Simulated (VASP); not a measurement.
# NaCl (Fm-3m) in VASP: further runs

Runs on NaCl. Level: PBEsol+D3(BJ). Tasks: single point, relaxation of cell and atoms.

All numbers are computed with VASP 6.6.1; they aren't measurements. Logs are shortened: lines on timing, memory, paths and dates and some standing lists are left out, and cuts for length are marked.

**1. The cell of the first run**

Symmetry: Fm-3m, No. 225, cubic system. Conventional cell: a = 5.499 Å, b = 5.499 Å, c = 5.499 Å, α = 90.00°, β = 90.00°, γ = 90.00°. Within 3.6 Å of Na (site symmetry m-3m) lie 6 Cl at 2.75 Å. Within 3.6 Å of Cl (site symmetry m-3m) lie 6 Na at 2.75 Å.

**2. Single point, PBEsol+D3(BJ)**

The input, INCAR:

```
  ALGO = Normal
  EDIFF = 1E-7
  ENCUT = 520
  GGA = PS
  ISIF = 2
  ISMEAR = 0
  IVDW = 12
  LASPH = True
  LCHARG = False
  LREAL = False
  LWAVE = False
  NBANDS = 14
  NELM = 60
  PREC = Accurate
  SIGMA = 0.02
```

The input, KPOINTS:

```
k-points
0
Gamma
  6 6 6
```

The input, POSCAR:

```
NaCl
1.0
    0.0000000000      2.7494185032      2.7494185032
    2.7494185032      0.0000000000      2.7494185032
    2.7494185032      2.7494185032      0.0000000000
Na Cl
1 1
Direct
    0.0000000000      0.0000000000      0.0000000000
    0.5000000000      0.5000000000      0.5000000000
```

Potentials or basis: VASP PAW PBE potentials, release 64 (Na_pv, Cl).

The run is started by

```console
$ cat potpaw_PBE.64/Na_pv/POTCAR potpaw_PBE.64/Cl/POTCAR > POTCAR
$ mpirun -np 1 vasp_std > vasp.out
```

OUTCAR:

```text
EDIFF = 1E-7
   ENCUT = 520
   GGA = PS
   ISIF = 2
   ISMEAR = 0
   IVDW = 12
   LASPH = True
   LREAL = False
   NELM = 60
   PREC = Accurate
 IVDW          = 12

 ion  position               nearest neighbor table
   1  0.000  0.000  0.000-
   2  0.500  0.500  0.500-

  LATTYP: Found a face centered cubic cell.
 ALAT       =     5.4988370064

  Lattice vectors:

 A1 = (   0.0000000000,   2.7494185032,   2.7494185032)
 A2 = (   2.7494185032,   0.0000000000,   2.7494185032)
 A3 = (   2.7494185032,   2.7494185032,   0.0000000000)

Analysis of symmetry for initial positions (statically):
=====================================================================
 Subroutine PRICEL returns:
 Original cell was already a primitive cell.

 Routine SETGRP: Setting up the symmetry group for a
 face centered cubic supercell.

 Subroutine GETGRP returns: Found 48 space group operations
 (whereof 48 operations were pure point group operations)
 out of a pool of 48 trial point group operations.

The static configuration has the point symmetry O_h .

Analysis of symmetry for dynamics (positions and initial velocities):
=====================================================================
 Subroutine PRICEL returns:
 Original cell was already a primitive cell.

 Routine SETGRP: Setting up the symmetry group for a
 face centered cubic supercell.

 Subroutine GETGRP returns: Found 48 space group operations
 (whereof 48 operations were pure point group operations)
 out of a pool of 48 trial point group operations.

The dynamic configuration has the point symmetry O_h .

 Subroutine INISYM returns: Found 48 space group operations
 (whereof 48 operations are pure point group operations),
 and found     1 'primitive' translations

----------------------------------------------------------------------------------------

                                     Primitive cell

  volume of cell :      41.5674

  direct lattice vectors                    reciprocal lattice vectors
     0.000000000  2.749418503  2.749418503    -0.181856636  0.181856636  0.181856636
     2.749418503  0.000000000  2.749418503     0.181856636 -0.181856636  0.181856636
     2.749418503  2.749418503  0.000000000     0.181856636  0.181856636 -0.181856636

  length of vectors
     3.888264936  3.888264936  3.888264936     0.314984933  0.314984933  0.314984933

  position of ions in fractional coordinates (direct lattice)
     0.000000000  0.000000000  0.000000000
     0.500000000  0.500000000  0.500000000

  ion indices of the primitive-cell ions
   primitive index   ion index
                 1           1
                 2           2

----------------------------------------------------------------------------------------

 KPOINTS: k-points

Automatic generation of k-mesh.
 Grid dimensions read from file:
 generate k-points for:    6    6    6

 Generating k-lattice:

  Cartesian coordinates                     Fractional coordinates (reciprocal lattice)
    -0.030309439  0.030309439  0.030309439     0.166666667  0.000000000  0.000000000
     0.030309439 -0.030309439  0.030309439     0.000000000  0.166666667  0.000000000
     0.030309439  0.030309439 -0.030309439     0.000000000  0.000000000  0.166666667

  Length of vectors
     0.052497489  0.052497489  0.052497489

  Shift w.r.t. Gamma in fractional coordinates (k-lattice)
     0.000000000  0.000000000  0.000000000

 Subroutine IBZKPT returns following result:
 ===========================================

 Found     16 irreducible k-points:

 Following reciprocal coordinates:
            Coordinates               Weight
  0.000000  0.000000  0.000000      1.000000
  0.166667  0.000000  0.000000      8.000000
  0.333333  0.000000  0.000000      8.000000
  0.500000  0.000000  0.000000      4.000000
  0.166667  0.166667  0.000000      6.000000
  0.333333  0.166667  0.000000     24.000000
[... 8 lines left out ...]
 -0.333333  0.333333  0.166667     24.000000
 -0.333333  0.500000  0.166667     12.000000
   k-points           NKPTS =     16   k-points in BZ     NKDIM =     16   number of bands    NBANDS=     14
   number of dos      NEDOS =    301   number of ions     NIONS =      2
   total plane-waves  NPLWV =  27000
   dimension x,y,z NGX =    30 NGY =   30 NGZ =   30
   dimension x,y,z NGXF=    60 NGYF=   60 NGZF=   60
   ions per type =               1   1
   NGX,Y,Z   is equivalent  to a cutoff of  12.83, 12.83, 12.83 a.u.
   NGXF,Y,Z  is equivalent  to a cutoff of  25.65, 25.65, 25.65 a.u.
 SYSTEM =  unknown system
   PREC   = accura    normal or accurate (medium, high low for compatibility)
   ISTART =      0    job   : 0-new  1-cont  2-samecut
   ICHARG =      2    charge: 1-file 2-atom 10-const
   ISPIN  =      1    spin polarized calculation?
   LNONCOLLINEAR =      F non collinear calculations
   LSORBIT =      F    spin-orbit coupling
   LASPH  =      T    aspherical Exc in radial PAW
   ENCUT  =  520.0 eV  38.22 Ry    6.18 a.u.   7.23  7.23  7.23*2*pi/ulx,y,z
   NELM   =     60;   NELMIN=  2; NELMDL= -5     # of ELM steps
   EDIFF  = 0.1E-06   stopping-criterion for ELM
   LREAL  =      F    real-space projection
   EDIFFG = 0.1E-05   stopping-criterion for IOM
   NSW    =      0    number of steps for IOM
   IBRION =     -1    ionic relax: 0-MD 1-quasi-New 2-CG
   NFREE  =      0    steps in history (QN), initial steepest desc. (CG)
   ISIF   =      2    stress and relaxation
   ISYM   =      2    0-nonsym 1-usesym 2-fastsym
   POTIM  = 0.5000    time-step for ionic-motion
   TEBEG  =    0.0;   TEEND  =   0.0 temperature during run
   PSTRESS=    0.0 pullay stress
   NELECT =      14.0000    total number of electrons
   NUPDOWN=      -1.0000    fix difference up-down
   EMIN   =  10.00;   EMAX   =-10.00  energy-range for DOS
   EFERMI =   0.00;   METHOD = LEGACY
   ISMEAR =     0;   SIGMA  =   0.02  broadening in eV -4-tet -1-fermi 0-gaus
   EFERMI_NEDOS =   21; number of points for ismear=-14 and -15
   IALGO  =     38    algorithm
   IMIX   =      4    mixing-type and parameters
     AMIX     =   0.40;   BMIX     =  1.00
     AMIX_MAG =   1.60;   BMIX_MAG =  1.00
  volume/ion in A,a.u.               =      20.78       140.26
  Fermi-wavevector in a.u.,A,eV,Ry     =   1.139025  2.152445 17.651904  1.297378
  Thomas-Fermi vector in A             =   2.275729
   LORBIT       =      0    0 simple, 1 ext, 2 COOP (PROOUT), +10 PAW based schemes
   GGA     = PS    functional components
   LHFCALC =     F    Hartree Fock is set to
   AEXX    =    0.0000 exact exchange contribution
   IVDW    =    12    specifies the selected vdW correction
   LEPSILON=     F    determine dielectric tensor
   LRPA    =     F    only Hartree local field effects (RPA)
 non-spin polarized calculation
 Gauss-broadening in eV      SIGMA  =   0.02
  energy-cutoff  :      520.00
  volume of cell :       41.57
 maximum number of plane-waves:      1139
 NGX is ok and might be reduce to    30
   NGX = 15   NGY = 15   NGZ = 15

 number of electron      14.0000005 magnetization

 Free energy of the ion-electron system (eV)
  ---------------------------------------------------
  ext. energy  EPLUGINS =         0.00000000
  ---------------------------------------------------
  free energy    TOTEN  =        -6.98550804 eV

  energy without entropy =       -6.98550804  energy(sigma->0) =       -6.98550804

 E-fermi :  -0.1283     XC(G=0):  -8.6733

 val. band max:       -0.3229301737   @ k =   0.0000   0.0000   0.0000
 cond. band min:       4.9023573085   @ k =   0.0000   0.0000   0.0000
 fundamental gap:      5.2252874823
 Fermi energy:        -0.1283480111

 k-point     1 :       0.0000    0.0000    0.0000
  band No.  band energies     occupation
      1     -20.8433      2.00000
      2     -20.8433      2.00000
      3     -20.8433      2.00000
      4     -13.1549      2.00000
      5      -0.3229      2.00000
      6      -0.3229      2.00000
      7      -0.3229      2.00000
      8       4.9024      0.00000
      9      10.7393      0.00000
     10      10.7393      0.00000
     11      10.7393      0.00000
     12      13.0638      0.00000
     13      13.0638      0.00000
     14      14.5584      0.00000

 k-point     2 :       0.1667    0.0000    0.0000
  band No.  band energies     occupation
      1     -20.8545      2.00000
      2     -20.8441      2.00000
      3     -20.8441      2.00000
      4     -13.0519      2.00000
      5      -1.0195      2.00000
      6      -0.4061      2.00000
      7      -0.4060      2.00000
      8       5.7702      0.00000
      9       9.9424      0.00000
     10      11.0615      0.00000
     11      11.0615      0.00000
     12      12.7628      0.00000
     13      12.7628      0.00000
     14      15.9323      0.00000

 k-point     3 :       0.3333    0.0000    0.0000
  band No.  band energies     occupation
      1     -20.8765      2.00000
      2     -20.8455      2.00000
      3     -20.8455      2.00000
      4     -12.8349      2.00000
      5      -2.0883      2.00000
      6      -0.5636      2.00000
      7      -0.5636      2.00000
      8       6.7783      0.00000
      9       9.9784      0.00000
     10      10.9379      0.00000
     11      10.9379      0.00000
     12      13.9040      0.00000
     13      13.9040      0.00000
     14      15.3312      0.00000
[... 188 lines left out ...]
 k-point    15 :      -0.3333    0.3333    0.1667
  band No.  band energies     occupation
      1     -20.8729      2.00000
      2     -20.8594      2.00000
      3     -20.8522      2.00000
      4     -12.6638      2.00000
      5      -2.0246      2.00000
      6      -1.4696      2.00000
      7      -0.9463      2.00000
      8       8.6138      0.00000
      9       9.0315      0.00000
     10       9.7546      0.00000
     11      11.7649      0.00000
     12      14.1796      0.00000
     13      15.7424      0.00000
     14      16.7505      0.00000

 k-point    16 :      -0.3333    0.5000    0.1667
  band No.  band energies     occupation
      1     -20.8681      2.00000
      2     -20.8593      2.00000
      3     -20.8576      2.00000
      4     -12.6506      2.00000
      5      -1.9862      2.00000
      6      -1.3825      2.00000
      7      -1.1550      2.00000
      8       8.2443      0.00000
      9       8.4458      0.00000
     10      10.3600      0.00000
     11      12.0378      0.00000
     12      15.3629      0.00000
     13      16.3750      0.00000
     14      16.4166      0.00000

------------------------ aborting loop because EDIFF is reached ----------------------------------------

 Edisp (eV)   -0.41429

 E8    (eV) :    -0.2662

  FORCE on cell =-STRESS in cart. coord.  units (eV):
  Direction    XX          YY          ZZ          XY          YZ          ZX
  --------------------------------------------------------------------------------------
  -------------------------------------------------------------------------------------
  Total       0.01012     0.01012     0.01012    -0.00000    -0.00000     0.00000
  in kB       0.38995     0.38995     0.38995    -0.00000    -0.00000     0.00000
  external pressure =        0.39 kB  Pullay stress =        0.00 kB

 VOLUME and BASIS-vectors are now :
 -----------------------------------------------------------------------------
  energy-cutoff  :      520.00
  volume of cell :       41.57
      direct lattice vectors                 reciprocal lattice vectors
     0.000000000  2.749418503  2.749418503    -0.181856636  0.181856636  0.181856636
     2.749418503  0.000000000  2.749418503     0.181856636 -0.181856636  0.181856636
     2.749418503  2.749418503  0.000000000     0.181856636  0.181856636 -0.181856636

 POSITION                                       TOTAL-FORCE (eV/Angst)
 -----------------------------------------------------------------------------------
      0.00000      0.00000      0.00000         0.000000      0.000000     -0.000000
      2.74942      2.74942      2.74942        -0.000000     -0.000000      0.000000
 -----------------------------------------------------------------------------------
    total drift:                               -0.000000      0.000000      0.000000

  FREE ENERGIE OF THE ION-ELECTRON SYSTEM (eV)
  ---------------------------------------------------
  free  energy   TOTEN  =        -7.3998021942 eV

  energy  without entropy=       -7.3998021942  energy(sigma->0) =       -7.39980219
```

Run time: 14 s. Hardware: 1 thread of Intel Xeon 8259CL, shared host; peak memory 0.17 GiB.

What came out:

```yaml
Free_energy: -7.3998 eV
Pressure: 0.0 GPa
Band_gap_on_the_k_mesh: 5.23 eV
Dispersion_energy_per_atom: -0.207 eV
```

Levels at points of the mesh, in eV from the valence-band top:
| k point | band 4 | band 5 | band 6 | band 7 | band 8 | band 9 | band 10 | band 11 |
| --- | --- | --- | --- | --- | --- | --- | --- | --- |
| (0.00, 0.00, 0.00) | -12.83 | 0.00 | 0.00 | 0.00 | 5.23 | 11.06 | 11.06 | 11.06 |
| (0.50, 0.00, 0.00) | -12.40 | -2.22 | -0.32 | -0.32 | 7.20 | 11.04 | 11.04 | 11.12 |
| (0.50, 0.50, 0.00) | -12.35 | -1.92 | -0.69 | -0.69 | 7.64 | 7.81 | 11.67 | 15.30 |

Caveat: the PAW data sets were made with another functional, which shifts forces and pressure a little.

**3. Relaxation of cell and atoms, PBEsol+D3(BJ)**

This run uses another cell than the first one, of 22.19 Å³/atom.

The input, INCAR:

```
SYSTEM = NaCl
ALGO     = Normal         ! electronic algorithm
EDIFF    = 1E-6           ! SCF threshold, eV
EDIFFG   = -0.005         ! ionic threshold
ENCUT    = 600            ! plane-wave cutoff, eV
GGA      = PS             ! functional
IBRION   = 2              ! ionic algorithm
ISIF     = 3              ! what is computed and relaxed
ISMEAR   = 0              ! smearing method
IVDW     = 12             ! dispersion correction
LASPH    = .True.         ! aspherical terms in the spheres
LCHARG   = .False.        ! write CHGCAR
LREAL    = .False.        ! projectors in reciprocal space
LWAVE    = .False.        ! write WAVECAR
NELM     = 60             ! most SCF steps
NSW      = 80             ! ionic steps
PREC     = Accurate       ! precision mode
SIGMA    = 0.02           ! smearing width, eV
```

The input, KPOINTS:

```
k-points
0
Gamma
  6 6 6
  0 0 0
```

The input, POSCAR:

```
NaCl
1.0
    0.0000000000      2.8100000000      2.8100000000
    2.8100000000      0.0000000000      2.8100000000
    2.8100000000      2.8100000000      0.0000000000
Na Cl
1 1
Direct
    0.0000000000      0.0000000000      0.0000000000
    0.5000000000      0.5000000000      0.5000000000
```

Potentials or basis: VASP PAW PBE potentials, release 64 (Na_pv, Cl).

The run is started by

```console
$ cat potpaw_PBE.64/Na_pv/POTCAR potpaw_PBE.64/Cl/POTCAR > POTCAR
$ mpirun -np 1 vasp_std > vasp.out
```

Run time: 26 s. Hardware: 1 thread of Intel Xeon 8259CL, shared host; peak memory 0.18 GiB.

The run converged. Its results:

* Free energy: -7.4006 eV
* Relaxed volume: 20.84 Å³/atom
* Relaxed cell: a = 3.892 Å, b = 3.892 Å, c = 3.892 Å, α = 60.00°, β = 60.00°, γ = 60.00°
* Space group after relaxing (to 0.1 Å): Fm-3m (No. 225)
* Energy gained by relaxing: 7.4 meV/atom
* Ionic steps: 4
* Pressure after relaxing: 0.0 GPa
* Band gap on the k mesh: 5.21 eV
* Dispersion energy per atom: -0.207 eV

The path:
```
step  energy change (eV)  largest force (eV/Å)  pressure (GPa)  volume (Å³)
   1              0.0000                0.0000           -1.63        44.38
   2             -0.0113                0.0000           -0.81        42.94
   3             -0.0145                0.0000           -0.22        42.01
   4             -0.0148                0.0000           -0.01        41.68
```

Final structure:
```
CELL_PARAMETERS angstrom
0.00000 2.75193 2.75193
2.75193 0.00000 2.75193
2.75193 2.75193 0.00000
ATOMIC_POSITIONS crystal
Na 0.00000 0.00000 0.00000
Cl 0.50000 0.50000 0.50000
```

Levels at points of the mesh, in eV from the valence-band top:
| k point | band 4 | band 5 | band 6 | band 7 | band 8 | band 9 | band 10 | band 11 |
| --- | --- | --- | --- | --- | --- | --- | --- | --- |
| (0.00, 0.00, 0.00) | -12.82 | 0.00 | 0.00 | 0.00 | 5.21 | 11.06 | 11.06 | 11.06 |
| (0.50, 0.00, 0.00) | -12.39 | -2.21 | -0.31 | -0.31 | 7.20 | 11.03 | 11.03 | 11.10 |
| (0.50, 0.50, 0.00) | -12.34 | -1.91 | -0.69 | -0.69 | 7.64 | 7.81 | 11.65 | 15.28 |

Caveat: the PAW data sets were made with another functional, which shifts forces and pressure a little.
